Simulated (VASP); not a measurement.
# BaFeO3 (Pm-3m) in VASP: further runs, part 2 of 2

VASP 6.6.1.

## (5) Single point, PBEsol+U, collinear spin, typed start

INCAR

```
SYSTEM = BaFeO3
PREC = Accurate ; ENCUT = 520
EDIFF = 1E-6 ; ISMEAR = -1
SIGMA = 0.15 ; LREAL = .False.
LASPH = .True. ; NELM = 150
ALGO = Normal ; ISIF = 2
LWAVE = .False. ; LCHARG = .False.
ISPIN = 2 ; MAGMOM = 0 3.5 0 0 0
LORBIT = 11 ; LMAXMIX = 4
LDAU = .True. ; LDAUTYPE = 1
LDAUL = -1 2 -1 ; LDAUU = 0 6.9 0
LDAUJ = 0 0.9 0 ; LDAUPRINT = 1
GGA = PS ; NBANDS = 30
```

KPOINTS

```
Automatic mesh
0
Gamma
  6 6 6
  0 0 0
```

POSCAR

```
BaFeO3
1.0
    4.0200000000      0.0000000000      0.0000000000
    0.0000000000      4.0200000000      0.0000000000
    0.0000000000      0.0000000000      4.0200000000
Ba Fe O
1 1 3
Direct
    0.0000000000      0.0000000000      0.0000000000
    0.5000000000      0.5000000000      0.5000000000
    0.5000000000      0.5000000000      0.0000000000
    0.0000000000      0.5000000000      0.5000000000
    0.5000000000      0.0000000000      0.5000000000
```

Potentials or basis: VASP PAW PBE potentials, release 64 (Ba_sv, Fe, O).

Launch:

```
cat potpaw_PBE.64/Ba_sv/POTCAR potpaw_PBE.64/Fe/POTCAR potpaw_PBE.64/O/POTCAR > POTCAR
mpirun -np 1 vasp_std > vasp.out
```

OUTCAR:

```text
SYSTEM = BaFeO3
   PREC = Accurate
   ENCUT = 520
   EDIFF = 1E-6
   ISMEAR = -1
   LREAL = .False.
   LASPH = .True.
   NELM = 150
   ISIF = 2
   ISPIN = 2
   LORBIT = 11
   GGA = PS

 ion  position               nearest neighbor table
   1  0.000  0.000  0.000-   3 2.84   4 2.84   5 2.84   4 2.84   5 2.84   3 2.84   4 2.84   4 2.84
                             3 2.84   5 2.84   5 2.84   3 2.84   2 3.48   2 3.48   2 3.48   2 3.48
   2  0.500  0.500  0.500-   3 2.01   4 2.01   5 2.01   3 2.01   5 2.01   4 2.01   1 3.48   1 3.48
                             1 3.48   1 3.48   1 3.48   1 3.48   1 3.48   1 3.48
   3  0.500  0.500  0.000-   2 2.01   2 2.01   1 2.84   1 2.84   1 2.84   1 2.84
   4  0.000  0.500  0.500-   2 2.01   2 2.01   1 2.84   1 2.84   1 2.84   1 2.84
   5  0.500  0.000  0.500-   2 2.01   2 2.01   1 2.84   1 2.84   1 2.84   1 2.84

  LATTYP: Found a simple cubic cell.
 ALAT       =     4.0200000000

  Lattice vectors:

 A1 = (   4.0200000000,   0.0000000000,   0.0000000000)
 A2 = (   0.0000000000,   4.0200000000,   0.0000000000)
 A3 = (   0.0000000000,   0.0000000000,   4.0200000000)

Analysis of symmetry for initial positions (statically):
=====================================================================
 Subroutine PRICEL returns:
 Original cell was already a primitive cell.

 Routine SETGRP: Setting up the symmetry group for a
 simple cubic supercell.

 Subroutine GETGRP returns: Found 48 space group operations
 (whereof 48 operations were pure point group operations)
 out of a pool of 48 trial point group operations.

The static configuration has the point symmetry O_h .

Analysis of symmetry for dynamics (positions and initial velocities):
=====================================================================
 Subroutine PRICEL returns:
 Original cell was already a primitive cell.

 Routine SETGRP: Setting up the symmetry group for a
 simple cubic supercell.

 Subroutine GETGRP returns: Found 48 space group operations
 (whereof 48 operations were pure point group operations)
[... 207 lines left out ...]
 fundamental gap:      0.1024556615
 Fermi energy:         2.3868839151

 spin component 1

 k-point     1 :       0.0000    0.0000    0.0000
  band No.  band energies     occupation
      1     -22.2152      1.00000
      2     -14.7963      1.00000
      3     -14.0125      1.00000
      4     -14.0125      1.00000
      5      -7.4172      1.00000
      6      -7.4172      1.00000
[... 649 lines left out ...]
     29      16.9596      0.00000
     30      16.9597      0.00000
 Fermi energy:         2.3868839151

 spin component 2

 k-point     1 :       0.0000    0.0000    0.0000
  band No.  band energies     occupation
      1     -22.2090      1.00000
      2     -14.5949      1.00000
      3     -13.4778      1.00000
      4     -13.4778      1.00000
      5      -7.4004      1.00000
      6      -7.4004      1.00000
[... 649 lines left out ...]
     29      17.3483      0.00000
     30      17.3483      0.00000

------------------------ aborting loop because EDIFF is reached ----------------------------------------

  FORCE on cell =-STRESS in cart. coord.  units (eV):
  Direction    XX          YY          ZZ          XY          YZ          ZX
  --------------------------------------------------------------------------------------
  -------------------------------------------------------------------------------------
  Total       -1.8751252     -1.8751252     -1.8751252     -0.0000000     -0.0000000      0.0000000
  in kB      -46.2447767    -46.2447767    -46.2447767     -0.0000000     -0.0000000      0.0000000
  external PRESSURE =     -46.2447767 kB  Pullay stress =       0.0000000 kB

 VOLUME and BASIS-vectors are now :
 -----------------------------------------------------------------------------
  energy-cutoff  :      520.00
  volume of cell :       64.96
      direct lattice vectors                 reciprocal lattice vectors
     4.020000000  0.000000000  0.000000000     0.248756219  0.000000000  0.000000000
     0.000000000  4.020000000  0.000000000     0.000000000  0.248756219  0.000000000
     0.000000000  0.000000000  4.020000000     0.000000000  0.000000000  0.248756219

 POSITION                                       TOTAL-FORCE (eV/Angst)
 -----------------------------------------------------------------------------------
      0.00000      0.00000      0.00000         0.000000      0.000000      0.000000
      2.01000      2.01000      2.01000         0.000000      0.000000      0.000000
      2.01000      2.01000      0.00000         0.000000      0.000000      0.000000
      0.00000      2.01000      2.01000         0.000000      0.000000      0.000000
      2.01000      0.00000      2.01000         0.000000      0.000000      0.000000
 -----------------------------------------------------------------------------------
    total drift:                                0.000000      0.000000     -0.000000

  FREE ENERGIE OF THE ION-ELECTRON SYSTEM (eV)
  ---------------------------------------------------
  free  energy   TOTEN  =       -33.1811887453 eV

  energy  without entropy=      -32.9870907183  energy(sigma->0) =      -33.08413973

 total charge

# of ion       s       p       d       tot
------------------------------------------
    1        2.002   5.629   0.319   7.951
    2        0.393   0.578   5.777   6.747
    3        1.562   3.376   0.000   4.938
    4        1.562   3.376   0.000   4.938
    5        1.562   3.376   0.000   4.938
--------------------------------------------------
tot          7.082  16.336   6.096  29.514

 magnetization (x)

# of ion       s       p       d       tot
------------------------------------------
    1        0.001   0.001   0.002   0.003
    2        0.032   0.037   4.132   4.201
    3        0.009   0.073   0.000   0.082
    4        0.009   0.073   0.000   0.082
    5        0.009   0.073   0.000   0.082
--------------------------------------------------
tot          0.060   0.256   4.134   4.450
```

Run time: 77 s. Hardware: 1 thread of Intel Xeon Platinum 8488C (Sapphire Rapids), shared host; peak memory 0.22 GiB.

Results:

| Quantity | Value |
| --- | --- |
| Free energy | -33.1812 eV |
| Pressure | -4.6 GPa |
| Band gap on the k mesh | none (metal or under the smearing width) |
| Net moment | 4.50 μB per cell |
| Site moments | Ba +0.00; Fe +4.20; O +0.08 μB |
| Valence electrons inside the program's atomic spheres | Ba 7.95; Fe 6.75; O 4.94 |

Levels at points of the mesh, in eV from the Fermi level:
Spin up:
| k point | band 18 | band 19 | band 20 | band 21 | band 22 | band 23 |
| --- | --- | --- | --- | --- | --- | --- |
| (0.00, 0.00, 0.00) | -1.12 | -0.27 | -0.27 | -0.27 | 5.10 | 5.10 |
| (0.50, 0.00, 0.00) | -0.97 | -0.97 | -0.84 | -0.84 | 7.06 | 7.58 |
| (0.50, 0.50, 0.00) | -0.97 | -0.97 | -0.18 | 0.77 | 7.79 | 8.14 |
| (0.50, 0.50, 0.50) | -0.09 | -0.09 | 0.79 | 0.79 | 6.54 | 6.54 |
Spin down:
| k point | band 12 | band 13 | band 14 | band 15 | band 16 | band 17 | band 18 | band 19 | band 20 | band 21 |
| --- | --- | --- | --- | --- | --- | --- | --- | --- | --- | --- |
| (0.00, 0.00, 0.00) | -0.90 | -0.90 | -0.09 | -0.09 | -0.09 | 1.76 | 1.76 | 1.82 | 1.82 | 1.82 |
| (0.50, 0.00, 0.00) | -1.72 | -1.42 | -1.42 | -0.81 | -0.81 | 1.76 | 1.91 | 2.92 | 2.92 | 3.14 |
| (0.50, 0.50, 0.00) | -2.24 | -2.24 | -0.75 | -0.75 | 0.06 | 2.30 | 2.91 | 2.91 | 3.13 | 4.79 |
| (0.50, 0.50, 0.50) | -1.95 | -1.95 | 0.15 | 0.15 | 0.15 | 3.31 | 3.31 | 3.31 | 4.80 | 4.80 |

Eigenvalues of the final occupation matrices:
| site | spin | trace | eigenvalues |
| --- | --- | --- | --- |
| site 2 d | 1 | 4.97 | 0.99 0.99 0.99 1.00 1.00 |
| site 2 d | 2 | 0.83 | 0.10 0.10 0.10 0.27 0.27 |

Caveat: the PAW data sets were made with another functional, which shifts forces and pressure a little; a cell with one magnetic atom can't hold antiferromagnetic order, which such compounds often take. Spin-orbit coupling is left out, which matters for the levels of Ba.

## (6) Overview

| k mesh | mesh quality | gap on the mesh (eV) | pressure (GPa) | moment (μB) |
| --- | --- | --- | --- | --- |
| 2 × 2 × 2 | coarse | none | -4.2 | 4.73 |
| 3 × 3 × 3 | coarse | none | -4.9 | 4.26 |
| 4 × 4 × 4 | coarse | none | -4.3 | 4.45 |
| 6 × 6 × 6 | not flagged | none | -4.6 | 4.50 |

Alike in all rows: task single point; level PBEsol+U; potentials or basis VASP PAW PBE potentials, release 64 (Ba_sv, Fe, O); spin collinear, typed start; Fe d U = 6.9 eV, J = 0.9 eV; cell as given; cutoff (eV) 520; smearing fermi-dirac 0.15 eV.

Caveats: some runs use coarse meshes; the PAW data sets were made with another functional, which shifts forces and pressure a little; a cell with one magnetic atom can't hold antiferromagnetic order, which such compounds often take.

Absolute energies hang on the potentials; compare differences alone.
